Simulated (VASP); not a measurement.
# BW12C12Cl3 in VASP: a series of runs

Runs on BW12C12Cl3. Level: PBE+D3(BJ). Tasks: single point.

Everything below comes from runs of VASP 6.6.1. Logs are shortened: lines on timing, memory, paths and dates and some standing lists are left out, and cuts for length are marked.

## Step 1: The cell of the first run

The cell holds a slab with vacuum, 28 atoms: a = 5.811 Å, b = 5.811 Å, c = 20.100 Å, α = 90.00°, β = 90.00°, γ = 120.00°.

## Step 2: Single point, PBE+D3(BJ)

File INCAR:

```
ALGO = Normal
EDIFF = 1E-7
ENCUT = 520
GGA = PE
ISIF = 2
ISMEAR = -1
IVDW = 12
LASPH = True
LCHARG = True
LELF = True
LREAL = Auto
LVHAR = True
LWAVE = False
NBANDS = 140
NELM = 60
PREC = Accurate
SIGMA = 0.15
```

File KPOINTS:

```
k-points
0
Gamma
  2 2 1
```

File POSCAR:

```
BW12C12Cl3
1.0
    5.8108000000      0.0000000000      0.0000000000
   -2.9054000000      5.0323000000      0.0000000000
    0.0000000000      0.0000000000     20.1003750000
W C B Cl
12 12 1 3
Direct
    0.0000000000      0.0000000000      0.0497503156
    0.0038048808      0.0007948652      0.1845388457
    0.0044380966     -0.0051666236      0.3174567639
    0.0000049679      0.5000099358      0.0497503156
    0.0031062149      0.5007054428      0.1832105122
   -0.0135822189      0.4809927866      0.3122727810
    0.5000000000      0.0000000000      0.0497503156
    0.4994691216     -0.0018878048      0.1837080154
    0.5175517492     -0.0065775093      0.3101384924
    0.5000049679      0.5000099358      0.0497503156
    0.5008429007      0.4999304493      0.1834294136
    0.5150134283      0.4855235181      0.3117902029
    0.3333316774      0.1666633547      0.1204007388
    0.3412772564      0.1671005306      0.2478461223
    0.3340925342      0.1836734694      0.3716995330
    0.3333366453      0.6666732905      0.1204007388
    0.3399875983      0.6529221231      0.2433486937
    0.4349618023      0.6650636886      0.3886892657
    0.8333316774      0.1666633547      0.1204007388
    0.8348621751      0.1707569104      0.2413835563
    0.8316583062      0.1538858971      0.3659384464
    0.8333366453      0.6666732905      0.1204007388
    0.8369405018      0.6536772450      0.2477267215
    0.8182775776      0.6195179143      0.3752865307
    0.5888416785      0.6399260775      0.4442553932
   -0.0801767943      0.5228225662      0.4518870917
    0.4311515624      0.2562247879      0.5270001182
    0.7963871614      0.9608131471      0.5436017985
```

Potentials or basis: VASP PAW PBE potentials, release 64 (W_sv, C, B, Cl).

Started as:

```bash
$ cat potpaw_PBE.64/W_sv/POTCAR potpaw_PBE.64/C/POTCAR potpaw_PBE.64/B/POTCAR potpaw_PBE.64/Cl/POTCAR > POTCAR
$ mpirun -np 1 vasp_std > vasp.out
```

OUTCAR:

```text
EDIFF = 1E-7
   ENCUT = 520
   GGA = PE
   ISIF = 2
   ISMEAR = -1
   IVDW = 12
   LASPH = True
   LREAL = Auto
   NELM = 60
   PREC = Accurate
 IVDW          = 12

 ion  position               nearest neighbor table
   1  0.000  0.000  0.050-  22 2.20  19 2.20  13 2.20   2 2.71   4 2.91  10 2.91   7 2.91   7 2.91
                            10 2.91   4 2.91
   2  0.004  0.001  0.185-  20 2.05  13 2.10  22 2.12  14 2.12  19 2.13  23 2.16   3 2.67   1 2.71
                             8 2.89  11 2.89   5 2.90   5 2.91  11 2.92   8 2.92
   3  0.004  0.995  0.317-  21 1.93  15 1.99  14 2.20  23 2.22  24 2.22  20 2.32   2 2.67   9 2.83
                             6 2.88  12 2.91  12 2.91   6 2.94   9 2.99
   4  0.000  0.500  0.050-  22 2.20  16 2.20  19 2.20   5 2.68   1 2.91   7 2.91  10 2.91  10 2.91
                             7 2.91   1 2.91
   5  0.003  0.501  0.183-  20 2.03  23 2.06  17 2.08  16 2.09  19 2.10  22 2.11   6 2.60   4 2.68
                             8 2.89  11 2.89   2 2.90   2 2.91  11 2.92   8 2.92
   6  0.986  0.481  0.312-  21 1.97  24 2.00  23 2.08  20 2.11  17 2.26   5 2.60  18 2.74  12 2.75
                             9 2.78  26 2.86   3 2.88   3 2.94   9 3.03  12 3.06
   7  0.500  0.000  0.050-  16 2.20  13 2.20  19 2.20   8 2.69  10 2.91   4 2.91   1 2.91   1 2.91
                             4 2.91  10 2.91
   8  0.499  0.998  0.184-  20 2.05  14 2.09  16 2.10  19 2.11  13 2.11  17 2.11   9 2.54   7 2.69
                             5 2.89   2 2.89  11 2.90  11 2.91   2 2.92   5 2.92
   9  0.518  0.993  0.310-  21 1.94  20 2.11  14 2.16  17 2.18  15 2.25  18 2.33   8 2.54   6 2.78
                             3 2.83  12 2.87  12 2.94   3 2.99   6 3.03
  10  0.500  0.500  0.050-  16 2.20  22 2.20  13 2.20  11 2.69   7 2.91   1 2.91   4 2.91   4 2.91
                             1 2.91   7 2.91
  11  0.501  0.500  0.183-  17 1.99  22 2.10  13 2.10  16 2.11  14 2.12  23 2.13  12 2.58  10 2.69
                             2 2.89   5 2.89   8 2.90   8 2.91   5 2.92   2 2.92
  12  0.515  0.486  0.312-  15 1.95  24 1.99  18 2.04  14 2.06  23 2.07  17 2.21  11 2.58   6 2.75
                            25 2.77   9 2.87   3 2.91   3 2.91   9 2.94   6 3.06
  13  0.333  0.167  0.120-   2 2.10  11 2.10   8 2.11   7 2.20   1 2.20  10 2.20
  14  0.341  0.167  0.248-  12 2.06   8 2.09  11 2.12   2 2.12   9 2.16   3 2.20
  15  0.334  0.184  0.372-  12 1.95   3 1.99   9 2.25
  16  0.333  0.667  0.120-   5 2.09   8 2.10  11 2.11   7 2.20  10 2.20   4 2.20
  17  0.340  0.653  0.243-  11 1.99   5 2.08   8 2.11   9 2.18  12 2.21   6 2.26
  18  0.435  0.665  0.389-  25 1.48  12 2.04   9 2.33   6 2.74
  19  0.833  0.167  0.120-   5 2.10   8 2.11   2 2.13   1 2.20   7 2.20   4 2.20
  20  0.835  0.171  0.241-   5 2.03   8 2.05   2 2.05   6 2.11   9 2.11   3 2.32
  21  0.832  0.154  0.366-   3 1.93   9 1.94   6 1.97
  22  0.833  0.667  0.120-  11 2.10   5 2.11   2 2.12   1 2.20   4 2.20  10 2.20
  23  0.837  0.654  0.248-   5 2.06  12 2.07   6 2.08  11 2.13   2 2.16   3 2.22
  24  0.818  0.620  0.375-  26 1.83  25 1.97  12 1.99   6 2.00   3 2.22
  25  0.589  0.640  0.444-  18 1.48  24 1.97  26 2.34  12 2.77
  26  0.920  0.523  0.452-  24 1.83  25 2.34   6 2.86
  27  0.431  0.256  0.527-
  28  0.796  0.961  0.544-

[... 184 lines left out ...]
   IALGO  =     38    algorithm
   IMIX   =      4    mixing-type and parameters
     AMIX     =   0.40;   BMIX     =  1.00
     AMIX_MAG =   1.60;   BMIX_MAG =  1.00
  volume/ion in A,a.u.               =      20.99       141.66
  Fermi-wavevector in a.u.,A,eV,Ry     =   1.214534  2.295137 20.069859  1.475093
  Thomas-Fermi vector in A             =   2.349951
   LORBIT       =      0    0 simple, 1 ext, 2 COOP (PROOUT), +10 PAW based schemes
   GGA     = PE    functional components
   LHFCALC =     F    Hartree Fock is set to
   AEXX    =    0.0000 exact exchange contribution
   IVDW    =    12    specifies the selected vdW correction
   LEPSILON=     F    determine dielectric tensor
   LRPA    =     F    only Hartree local field effects (RPA)
 non-spin polarized calculation
  energy-cutoff  :      520.00
  volume of cell :      587.77
 maximum number of plane-waves:     15868
 NGX is ok and might be reduce to    48
   NGX = 21   NGY = 21   NGZ = 75

 number of electron     239.9999987 magnetization

 Free energy of the ion-electron system (eV)
  ---------------------------------------------------
  ext. energy  EPLUGINS =         0.00000000
  ---------------------------------------------------
  free energy    TOTEN  =      -257.66668226 eV

  energy without entropy =     -257.00295151  energy(sigma->0) =     -257.33481688

 E-fermi :   2.5650     XC(G=0):  -7.9294

 val. band max:        2.4905654311   @ k =   0.0000   0.0000   0.0000
 cond. band min:       2.5825766839   @ k =   0.5000   0.0000   0.0000
 fundamental gap:      0.0920112528
 Fermi energy:         2.5649974050

 k-point     1 :       0.0000    0.0000    0.0000
  band No.  band energies     occupation
      1     -71.8140      2.00000
      2     -71.7656      2.00000
      3     -71.7589      2.00000
      4     -71.7487      2.00000
      5     -71.7402      2.00000
      6     -71.6755      2.00000
[... 529 lines left out ...]
    131       3.8184      0.00047
    132       4.0357      0.00011
 [bands above 132 left out]

------------------------ aborting loop because EDIFF is reached ----------------------------------------

 Edisp (eV)   -9.65012

 E8    (eV) :    -4.4337

  FORCE on cell =-STRESS in cart. coord.  units (eV):
  Direction    XX          YY          ZZ          XY          YZ          ZX
  --------------------------------------------------------------------------------------
  -------------------------------------------------------------------------------------
  Total      23.29789    16.33705    72.41550     1.18300     6.57697    -8.19176
  in kB      63.50685    44.53256   197.39470     3.22470    17.92791   -22.32960
  external pressure =      101.81 kB  Pullay stress =        0.00 kB

 VOLUME and BASIS-vectors are now :
 -----------------------------------------------------------------------------
  energy-cutoff  :      520.00
  volume of cell :      587.77
      direct lattice vectors                 reciprocal lattice vectors
     5.810800000  0.000000000  0.000000000     0.172093343  0.099358146  0.000000000
    -2.905400000  5.032300000  0.000000000     0.000000000  0.198716293  0.000000000
     0.000000000  0.000000000 20.100375000     0.000000000  0.000000000  0.049750316

 POSITION                                       TOTAL-FORCE (eV/Angst)
 -----------------------------------------------------------------------------------
      0.00000      0.00000      1.00000         0.002537     -0.052338     -0.462467
      0.01980      0.00400      3.70930         0.385267     -0.638202     -1.469673
     -2.86460      5.00630      6.38100         1.761423     -0.845867      1.589399
     -1.45270      2.51620      1.00000         0.028372      0.059159     -0.848747
     -1.43670      2.51970      3.68260         0.123642      0.127501     -1.882917
      4.33440      2.42050      6.27680         4.508682      1.664573      2.839974
[... 20 lines left out ...]
      1.76090      1.28940     10.59290        -0.741090      1.172304     -1.490627
      1.83610      4.83510     10.92660        -0.145277     -1.212822     -1.842917
 -----------------------------------------------------------------------------------
    total drift:                                0.006919     -0.003841     -0.034230

  FREE ENERGIE OF THE ION-ELECTRON SYSTEM (eV)
  ---------------------------------------------------
  free  energy   TOTEN  =      -267.3168044632 eV

  energy  without entropy=     -266.6530737171  energy(sigma->0) =     -266.98493909
```

OSZICAR:

```text
N       E                     dE             d eps       ncg     rms          rms(c)
DAV:   1     0.303263761054E+04    0.30326E+04   -0.13898E+05  1296   0.171E+03
DAV:   2    -0.658527137398E+02   -0.30985E+04   -0.30318E+04  1292   0.516E+02
DAV:   3    -0.286901611723E+03   -0.22105E+03   -0.21171E+03  1424   0.134E+02
[... 31 lines left out ...]
DAV:  35    -0.257666680789E+03   -0.77586E-06   -0.76525E-08   792   0.102E-03    0.106E-03
DAV:  36    -0.257666681567E+03   -0.77758E-06   -0.11528E-07   752   0.807E-04    0.132E-03
DAV:  37    -0.257666681975E+03   -0.40792E-06   -0.14175E-07   728   0.679E-04    0.320E-04
DAV:  38    -0.257666682175E+03   -0.20007E-06   -0.30380E-08   664   0.321E-04    0.382E-04
DAV:  39    -0.257666682258E+03   -0.83288E-07   -0.42810E-09   608   0.208E-04
   1 F= -.26731680E+03 E0= -.26698494E+03  d E =-.663731E+00
```

It took 22 min on 1 thread of Intel Xeon Platinum 8488C (Sapphire Rapids), shared host; peak memory 0.81 GiB.

What came out:

```yaml
Free_energy: -267.3168 eV
Largest_force: 7.681 eV/Å
Band_gap_on_the_k_mesh: zero (bands 120 and 121 overlap by 0.29 eV)
Dispersion_energy_per_atom: -0.345 eV
```

Forces in eV/Å, atoms in the order of the input:
```
W    0.003 -0.052 -0.462
W    0.385 -0.638 -1.470
W    1.761 -0.846  1.589
W    0.028  0.059 -0.849
W    0.124  0.128 -1.883
W    4.509  1.665  2.840
W    0.015 -0.081 -0.739
W   -0.186 -0.095 -2.904
W   -2.654 -1.879  6.958
W    0.028  0.012 -0.697
W    1.315 -0.873 -2.478
W   -2.680  0.636  3.909
C   -0.056 -0.104 -2.930
C   -0.599 -0.917 -0.247
C    1.273 -2.491  0.646
C    0.131  0.044 -3.480
C   -1.238  0.886  3.150
C   -2.701  1.198 -0.581
C    0.231 -0.254 -3.151
C    0.522 -0.723  2.562
C   -0.174 -0.116  1.992
C   -0.005  0.360 -2.920
C   -0.289  1.122 -0.536
C    0.856  2.283  3.637
B    0.305 -0.012  1.716
Cl  -0.018  0.730 -0.341
Cl  -0.741  1.172 -1.491
Cl  -0.145 -1.213 -1.843
```

Caveat: the k points lie up to 0.62 Å⁻¹ apart; there is no dipole correction, which matters where the two faces differ; spin-orbit coupling is left out, which moves the levels of the heavy elements.

[end of part 1 of 2]

The gap in the log of VASP goes by the Fermi energy; the results here count the filled bands.